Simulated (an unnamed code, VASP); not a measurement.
# Cross-check of CaB6 between VASP and the unnamed code, part 2 of 2

One calculation is typed for both programs; each brings its own data sets. How far apart do they land? The structure shown comes from an earlier run, which isn't shown and may have moved the atoms alone.

VASP 6.6.1 and the unnamed code.

So far: The structure; the unnamed code: elastic constants, LDA.

### 3. VASP: elastic constants, LDA

Level of this step: LDA; plane waves and PAW (Ca_sv, B) (VASP).

The same cell, functional (in two slightly different forms), mesh and smearing now go to VASP, with its own data sets.

Lines of VASP's logs that name or quote its potential files are left out.

INCAR reads:

```
SYSTEM = CaB6
PREC = Accurate
ENCUT = 500
EDIFF = 1E-08
NELM = 120
ISMEAR = 0
SIGMA = 0.01
LREAL = .FALSE.
ALGO = Normal
GGA = PW92
NBANDS = 21
LORBIT = 11
LWAVE = .FALSE.
LCHARG = .FALSE.
ISIF = 3
IBRION = 6
NFREE = 2
POTIM = 0.015
NSW = 1
LASPH = .TRUE.
GGA_COMPAT = .FALSE.
KPAR = 2
```

POSCAR reads:

```
CaB6
1.0
    4.0887529964      0.0000000000      0.0000000000
    0.0000000000      4.0887529964      0.0000000000
    0.0000000000      0.0000000000      4.0887529964
Ca B
1 6
Direct
    0.5000000000      0.5000000000      0.5000000000
    0.0000000000      0.0000000000      0.2982602419
    0.0000000000      0.0000000000      0.7017397581
    0.2982602419      0.0000000000      0.0000000000
    0.7017397581      0.0000000000      0.0000000000
    0.0000000000      0.2982602419      0.0000000000
    0.0000000000      0.7017397581      0.0000000000
```

KPOINTS reads:

```
Automatic mesh
0
Gamma
12 12 12
0 0 0
```

The projector-augmented-wave data sets are Ca_sv and B (LDA family, release 64).

The run is started by

```console
> mpirun -np 2 vasp_std
```

Numbers of over 12 decimals in the logs are rounded to 6 here.

What it wrote:

```text
[banner, memory and clock lines left out]
running    2 mpi-ranks, on    1 nodes
 distrk:  each k-point on    1 cores,    2 groups
 distr:  one band on    1 cores,    1 groups

 POSCAR found type information on POSCAR CaB
 POSCAR found :  2 types and       7 ions
|                                                                             |
|               ----> ADVICE to this user running VASP <----                  |
|                                                                             |
|     You enforced a specific xc type in the INCAR file but a different       |
|     [... a line on the potential file left out ...]
|     I HOPE YOU KNOW WHAT YOU ARE DOING!                                     |
|                                                                             |

 LDA part: xc-table for (Slater(with rela. corr.)+PW92), standard interpolation
 POSCAR, INCAR and KPOINTS ok, starting setup
 FFT: planning ... GRIDC
 FFT: planning ... GRID_SOFT
 FFT: planning ... GRID
 WAVECAR not read
 entering main loop
       N       E                     dE             d eps       ncg     rms          rms(c)
DAV:   1     0.139344346044E+03    0.13934E+03   -0.13087E+04  3528   0.121E+03
DAV:   2    -0.478411189228E+02   -0.18719E+03   -0.18154E+03  4541   0.300E+02
DAV:   3    -0.559075036723E+02   -0.80664E+01   -0.80316E+01  6094   0.560E+01
DAV:   4    -0.560448251549E+02   -0.13732E+00   -0.13701E+00  4899   0.597E+00
DAV:   5    -0.560497881235E+02   -0.49630E-02   -0.49622E-02  5392   0.877E-01    0.102E+01
DAV:   6    -0.507568257422E+02    0.52930E+01   -0.74295E+00  4708   0.149E+01    0.497E+00
DAV:   7    -0.498876802135E+02    0.86915E+00   -0.55414E+00  4907   0.105E+01    0.138E+00
DAV:   8    -0.499226636727E+02   -0.34983E-01   -0.11622E+00  4681   0.626E+00    0.962E-01
DAV:   9    -0.498635986729E+02    0.59065E-01   -0.16005E-01  4773   0.212E+00    0.215E-01
DAV:  10    -0.498619998835E+02    0.15988E-02   -0.28773E-02  5277   0.833E-01    0.122E-01
DAV:  11    -0.498621114655E+02   -0.11158E-03   -0.18834E-03  4333   0.261E-01    0.580E-02
DAV:  12    -0.498621416133E+02   -0.30148E-04   -0.13450E-04  5178   0.621E-02    0.343E-02
DAV:  13    -0.498620867629E+02    0.54850E-04   -0.22011E-04  4698   0.810E-02    0.287E-03
DAV:  14    -0.498620877962E+02   -0.10333E-05   -0.11652E-05  4528   0.218E-02    0.197E-03
DAV:  15    -0.498620878115E+02   -0.15346E-07   -0.33889E-07  5785   0.260E-03    0.561E-04
DAV:  16    -0.498620878042E+02    0.72889E-08   -0.13672E-08  3872   0.723E-04
   1 F= -.49862088E+02 E0= -.49862088E+02  d E =-.108296E-09
[... from here on, the cycles between the ionic steps are left out ...]
   2 F= -.49840761E+02 E0= -.49840751E+02  d E =-.194533E-04
  11 F= -.49857528E+02 E0= -.49857528E+02  d E =-.758434E-10
  12 F= -.49857528E+02 E0= -.49857528E+02  d E =-.758408E-10
  13 F= -.49857528E+02 E0= -.49857528E+02  d E =-.758394E-10
  14 F= -.49861931E+02 E0= -.49861931E+02  d E =-.925537E-10
  15 F= -.49861931E+02 E0= -.49861931E+02  d E =-.925644E-10
  16 F= -.49860368E+02 E0= -.49860368E+02  d E =-.116426E-09
  17 F= -.49860368E+02 E0= -.49860368E+02  d E =-.116333E-09
  18 F= -.49857611E+02 E0= -.49857604E+02  d E =-.140099E-04
 Finite differences progress:
  Degree of freedom:   9/  9
  Displacement:        1/  2
  Total:              17/ 18
 bond charge predicted
       N       E                     dE             d eps       ncg     rms          rms(c)
DAV:   1    -0.498605616535E+02   -0.29507E-02   -0.67204E-01  8382   0.425E+00    0.306E-01
DAV:   2    -0.498579277609E+02    0.26339E-02   -0.15815E-02 10394   0.716E-01    0.156E-01
DAV:   3    -0.498573209284E+02    0.60683E-03   -0.33185E-03  9752   0.277E-01    0.471E-02
DAV:   4    -0.498573054616E+02    0.15467E-04   -0.49341E-04 10301   0.113E-01    0.252E-02
DAV:   5    -0.498572961168E+02    0.93447E-05   -0.44469E-05  9772   0.383E-02    0.424E-03
DAV:   6    -0.498572960576E+02    0.59255E-07   -0.47786E-06 11363   0.134E-02    0.208E-03
DAV:   7    -0.498572960201E+02    0.37504E-07   -0.20095E-07 10842   0.256E-03    0.981E-04
DAV:   8    -0.498572960021E+02    0.17997E-07   -0.93111E-08 10162   0.171E-03    0.254E-04
DAV:   9    -0.498572960029E+02   -0.79876E-09   -0.68898E-09  6456   0.523E-04
  19 F= -.49857296E+02 E0= -.49857296E+02  d E =-.136242E-08
 Finite differences progress:
  Degree of freedom:   9/  9
  Displacement:        2/  2
  Total:              18/ 18
```

Hardware: 2 MPI ranks of AMD EPYC 7R43 (Zen 3), shared host.

From OUTCAR (step 3):

```text
ion  position               nearest neighbor table
   1  0.500  0.500  0.500-
   2  0.000  0.000  0.298-   3 1.65   4 1.72   5 1.72   6 1.72   7 1.72
   3  0.000  0.000  0.702-   2 1.65   4 1.72   5 1.72   6 1.72   7 1.72
   4  0.298  0.000  0.000-   5 1.65   3 1.72   2 1.72   6 1.72   7 1.72
   5  0.702  0.000  0.000-   4 1.65   3 1.72   2 1.72   6 1.72   7 1.72
   6  0.000  0.298  0.000-   7 1.65   3 1.72   4 1.72   5 1.72   2 1.72
   7  0.000  0.702  0.000-   6 1.65   3 1.72   4 1.72   5 1.72   2 1.72

  LATTYP: Found a simple cubic cell.
 ALAT       =     4.0887529964

 Subroutine GETGRP returns: Found 48 space group operations
 (whereof 48 operations were pure point group operations)

The static configuration has the point symmetry O_h .

 Found     84 irreducible k-points:

   k-points           NKPTS =     84   k-points in BZ     NKDIM =     84   number of bands    NBANDS=     21

   dimension x,y,z NGX =    30 NGY =   30 NGZ =   30
   dimension x,y,z NGXF=    60 NGYF=   60 NGZF=   60

   ENCUT  =  500.0 eV  36.75 Ry    6.06 a.u.   7.45  7.45  7.45*2*pi/ulx,y,z

   NELECT =      28.0000    total number of electrons

 k-points in reciprocal lattice and weights: Automatic mesh
   0.00000000  0.00000000  0.00000000       0.001
   0.08333333  0.00000000  0.00000000       0.003
   0.16666667  0.00000000  0.00000000       0.003
   0.25000000  0.00000000  0.00000000       0.003
   0.33333333  0.00000000  0.00000000       0.003
   0.41666667  0.00000000  0.00000000       0.003
   0.50000000  0.00000000  0.00000000       0.002
   0.08333333  0.08333333  0.00000000       0.007
   0.16666667  0.08333333  0.00000000       0.014
[...]
0.33333333  0.33333333  0.33333333       0.005
[...]
Eigenvectors and eigenvalues of the dynamical matrix
 ----------------------------------------------------

   1 f  =   39.920263 THz   250.826409 2PiTHz 1331.596635 cm-1   165.096867 meV
             X         Y         Z           dx          dy          dz
      2.044376  2.044376  2.044376     0.000000    0.000000    0.000000
      0.000000  0.000000  1.219512     0.000000    0.000000   -0.408248
      0.000000  0.000000  2.869241    -0.000000   -0.000000    0.408248
      1.219512  0.000000  0.000000    -0.408248    0.000000    0.000000
      2.869241  0.000000  0.000000     0.408248   -0.000000   -0.000000
      0.000000  1.219512  0.000000     0.000000   -0.408248   -0.000000
      0.000000  2.869241  0.000000    -0.000000    0.408248   -0.000000

   2 f  =   35.531865 THz   223.253290 2PiTHz 1185.215427 cm-1   146.947918 meV
             X         Y         Z           dx          dy          dz
      2.044376  2.044376  2.044376     0.000000   -0.000000    0.000000
      0.000000  0.000000  1.219512    -0.000000    0.000000    0.038794
      0.000000  0.000000  2.869241     0.000000   -0.000000   -0.038794
      1.219512  0.000000  0.000000     0.479473   -0.000000    0.000000
      2.869241  0.000000  0.000000    -0.479473   -0.000000    0.000000
      0.000000  1.219512  0.000000    -0.000000   -0.518267   -0.000000
      0.000000  2.869241  0.000000     0.000000    0.518267    0.000000

   3 f  =   35.531865 THz   223.253290 2PiTHz 1185.215427 cm-1   146.947918 meV
             X         Y         Z           dx          dy          dz
      2.044376  2.044376  2.044376     0.000000    0.000000    0.000000
      0.000000  0.000000  1.219512    -0.000000   -0.000000    0.576045
      0.000000  0.000000  2.869241    -0.000000   -0.000000   -0.576045
      1.219512  0.000000  0.000000    -0.321620    0.000000    0.000000
      2.869241  0.000000  0.000000     0.321620   -0.000000    0.000000
      0.000000  1.219512  0.000000     0.000000   -0.254426   -0.000000
      0.000000  2.869241  0.000000    -0.000000    0.254426    0.000000

   4 f  =   27.130757 THz   170.467575 2PiTHz  904.984645 cm-1   112.203745 meV
             X         Y         Z           dx          dy          dz
      2.044376  2.044376  2.044376    -0.000192   -0.001182   -0.008719
      0.000000  0.000000  1.219512     0.006357    0.039149   -0.569025
      0.000000  0.000000  2.869241     0.006357    0.039149   -0.569025
      1.219512  0.000000  0.000000    -0.012521    0.039149    0.288897
      2.869241  0.000000  0.000000    -0.012521    0.039149    0.288897
      0.000000  1.219512  0.000000     0.006357   -0.077109    0.288897
      0.000000  2.869241  0.000000     0.006357   -0.077109    0.288897

   5 f  =   27.130757 THz   170.467575 2PiTHz  904.984645 cm-1   112.203745 meV
             X         Y         Z           dx          dy          dz
      2.044376  2.044376  2.044376     0.000270    0.008716   -0.001187
      0.000000  0.000000  1.219512    -0.008961   -0.288803   -0.077472
      0.000000  0.000000  2.869241    -0.008961   -0.288803   -0.077472
      1.219512  0.000000  0.000000     0.017650   -0.288803    0.039333
      2.869241  0.000000  0.000000     0.017650   -0.288803    0.039333
      0.000000  1.219512  0.000000    -0.008961    0.568840    0.039333
      0.000000  2.869241  0.000000    -0.008961    0.568840    0.039333

   6 f  =   27.130757 THz   170.467575 2PiTHz  904.984645 cm-1   112.203745 meV
             X         Y         Z           dx          dy          dz
      2.044376  2.044376  2.044376    -0.008795    0.000294    0.000154
      0.000000  0.000000  1.219512     0.291400   -0.009735    0.010031
      0.000000  0.000000  2.869241     0.291400   -0.009735    0.010031
      1.219512  0.000000  0.000000    -0.573954   -0.009735   -0.005093
      2.869241  0.000000  0.000000    -0.573954   -0.009735   -0.005093
      0.000000  1.219512  0.000000     0.291400    0.019175   -0.005093
      0.000000  2.869241  0.000000     0.291400    0.019175   -0.005093

   7 f  =   24.319269 THz   152.802475 2PiTHz  811.203503 cm-1   100.576371 meV
             X         Y         Z           dx          dy          dz
      2.044376  2.044376  2.044376    -0.000000    0.000000   -0.000000
      0.000000  0.000000  1.219512    -0.413448   -0.018118   -0.000000
      0.000000  0.000000  2.869241     0.413448    0.018118    0.000000
      1.219512  0.000000  0.000000     0.000000    0.280592   -0.413448
      2.869241  0.000000  0.000000     0.000000   -0.280592    0.413448
      0.000000  1.219512  0.000000     0.280592    0.000000   -0.018118
      0.000000  2.869241  0.000000    -0.280592    0.000000    0.018118

   8 f  =   24.319269 THz   152.802475 2PiTHz  811.203503 cm-1   100.576371 meV
             X         Y         Z           dx          dy          dz
      2.044376  2.044376  2.044376    -0.000000   -0.000000    0.000000
      0.000000  0.000000  1.219512    -0.281051    0.041542    0.000000
      0.000000  0.000000  2.869241     0.281051   -0.041542    0.000000
      1.219512  0.000000  0.000000    -0.000000   -0.411442   -0.281051
      2.869241  0.000000  0.000000    -0.000000    0.411442    0.281051
      0.000000  1.219512  0.000000    -0.411442   -0.000000    0.041542
      0.000000  2.869241  0.000000     0.411442   -0.000000   -0.041542

   9 f  =   24.319269 THz   152.802475 2PiTHz  811.203503 cm-1   100.576371 meV
             X         Y         Z           dx          dy          dz
      2.044376  2.044376  2.044376     0.000000   -0.000000    0.000000
      0.000000  0.000000  1.219512    -0.008404   -0.497942    0.000000
      0.000000  0.000000  2.869241     0.008404    0.497942    0.000000
      1.219512  0.000000  0.000000    -0.000000   -0.044535   -0.008404
      2.869241  0.000000  0.000000    -0.000000    0.044535    0.008404
      0.000000  1.219512  0.000000    -0.044535   -0.000000   -0.497942
      0.000000  2.869241  0.000000     0.044535   -0.000000    0.497942

  10 f  =   17.831699 THz   112.039872 2PiTHz  594.801467 cm-1    73.745950 meV
             X         Y         Z           dx          dy          dz
      2.044376  2.044376  2.044376    -0.000000    0.000000   -0.000000
      0.000000  0.000000  1.219512     0.036436    0.494129   -0.000000
      0.000000  0.000000  2.869241    -0.036436   -0.494129   -0.000000
      1.219512  0.000000  0.000000     0.000000   -0.067149   -0.036436
      2.869241  0.000000  0.000000     0.000000    0.067149    0.036436
      0.000000  1.219512  0.000000     0.067149    0.000000   -0.494129
      0.000000  2.869241  0.000000    -0.067149   -0.000000    0.494129

  11 f  =   17.831699 THz   112.039872 2PiTHz  594.801467 cm-1    73.745950 meV
             X         Y         Z           dx          dy          dz
      2.044376  2.044376  2.044376    -0.000000    0.000000   -0.000000
      0.000000  0.000000  1.219512     0.387056   -0.070475    0.000000
      0.000000  0.000000  2.869241    -0.387056    0.070475   -0.000000
      1.219512  0.000000  0.000000     0.000000   -0.308579   -0.387056
      2.869241  0.000000  0.000000     0.000000    0.308579    0.387056
      0.000000  1.219512  0.000000     0.308579   -0.000000    0.070475
      0.000000  2.869241  0.000000    -0.308579   -0.000000   -0.070475

  12 f  =   17.831699 THz   112.039872 2PiTHz  594.801467 cm-1    73.745950 meV
             X         Y         Z           dx          dy          dz
      2.044376  2.044376  2.044376     0.000000    0.000000   -0.000000
      0.000000  0.000000  1.219512    -0.314420   -0.029494    0.000000
      0.000000  0.000000  2.869241     0.314420    0.029494   -0.000000
      1.219512  0.000000  0.000000     0.000000   -0.387647    0.314420
    [... 91 further lines ...]
      0.000000  1.219512  0.000000     0.089986   -0.308555   -0.013330
      0.000000  2.869241  0.000000     0.089986   -0.308555   -0.013330

 ELASTIC MODULI CONTR FROM IONIC RELAXATION (kBar)
 Direction    XX          YY          ZZ          XY          YZ          ZX
 --------------------------------------------------------------------------------
 XX         -83.0772    -38.5535    -38.5535      0.0000     -0.0000      0.0000
 YY         -38.5535    -83.0772    -38.5535      0.0000     -0.0000      0.0000
 ZZ         -38.5535    -38.5535    -83.0772      0.0000     -0.0000     -0.0000
 XY           0.0000      0.0000      0.0000   -542.9200     -0.0000      0.0000
 YZ          -0.0000     -0.0000     -0.0000     -0.0000   -542.9200      0.0000
 ZX           0.0000      0.0000     -0.0000      0.0000      0.0000   -542.9200
 --------------------------------------------------------------------------------

 TOTAL ELASTIC MODULI (kBar)
 Direction    XX          YY          ZZ          XY          YZ          ZX
 --------------------------------------------------------------------------------
 XX        4613.3571    104.3023    104.3023      0.0000     -0.0000      0.0000
 YY         104.3023   4613.3571    104.3023      0.0000     -0.0000      0.0000
 ZZ         104.3023    104.3023   4613.3571      0.0000     -0.0000     -0.0000
 XY           0.0000      0.0000      0.0000    407.0384     -0.0000      0.0000
 YZ          -0.0000     -0.0000     -0.0000     -0.0000    407.0384      0.0000
 ZX           0.0000      0.0000     -0.0000      0.0000      0.0000    407.0384
 --------------------------------------------------------------------------------

 total charge
# of ion       s       p       d       tot
------------------------------------------
    1        2.014   5.835   0.234   8.084
    2        0.705   1.421   0.000   2.126
    3        0.705   1.421   0.000   2.126
    4        0.705   1.421   0.000   2.126
    5        0.705   1.421   0.000   2.126
    6        0.705   1.421   0.000   2.126
    7        0.705   1.421   0.000   2.126
--------------------------------------------------
tot          6.243  14.362   0.234  20.839
```

CONTCAR:

```
CaB6
   1.00000000000000
     4.0887529964000002    0.0000000000000000    0.0000000000000000
     0.0000000000000000    4.0887529964000002    0.0000000000000000
     0.0000000000000000    0.0000000000000000    4.0887529964000002
  Ca              B
     1     6
Direct
     0.5000000000000000    0.5000000000000000    0.5000000000000000
     0.0000000000000000    0.0000000000000000    0.2945916417147616
     0.0000000000000000    0.0000000000000000    0.7017397580999969
     0.2982602419000031    0.0000000000000000    0.0000000000000000
     0.7017397580999969    0.0000000000000000    0.0000000000000000
     0.0000000000000000    0.2982602419000031    0.0000000000000000
     0.0000000000000000    0.7017397580999969    0.0000000000000000
```

The last energy, forces, stress and levels in OUTCAR belong to the last displaced cell, not to the cell of POSCAR.

Levels, forces or a CONTCAR printed for this step are those of its last displaced cell, not of the structure at rest.

### 4. Side by side

Known differences besides the potentials themselves: the cutoff is 420 eV in the unnamed code and 500 eV in VASP; VASP's log shows a relativistic correction to its local exchange, the unnamed code's none; VASP takes each elastic constant from one size of strain, the unnamed code from those that its log lists. Total energies have different zeros and are not compared.

The two programs side by side:

| quantity | unnamed code | VASP | difference |
| --- | --- | --- | --- |
| C11 (GPa) | 463.1 | 461.3 | +0.39 % |
| C22 (GPa) | 463.1 | 461.3 | +0.39 % |
| C33 (GPa) | 463.1 | 461.3 | +0.39 % |
| C12 (GPa) | 9.4 | 10.4 | -9.96 % |
| C13 (GPa) | 9.4 | 10.4 | -9.96 % |
| C23 (GPa) | 9.4 | 10.4 | -9.96 % |
| C44 (GPa) | 39.8 | 40.7 | -2.15 % |
| C55 (GPa) | 39.8 | 40.7 | -2.15 % |
| C66 (GPa) | 39.8 | 40.7 | -2.15 % |

### 5. Outcome

* difference in C12 (elastic constants, LDA): -10.0 %

**Reading.** The difference in C12 is -10.0 % (elastic constants, LDA), beyond the 5 % picked in this series as the mark of a large difference. How closely two codes agree says nothing of how well the functional describes the real material.

[Lines on the potential files, build, host, timing and source positions are cut from VASP's logs without a mark.]

[Logs are printed without paths, hosts, clocks, repeated set-up lines and the standing remarks that a program may print on its own settings, such as how far it seeks lower states.]

[Hosts, paths, dates, database ids (printed as entryN), source tags and the programs' standing remarks are cut or masked in the printed files.]

[VASP runs that did not converge can be left out without a line of their own.]
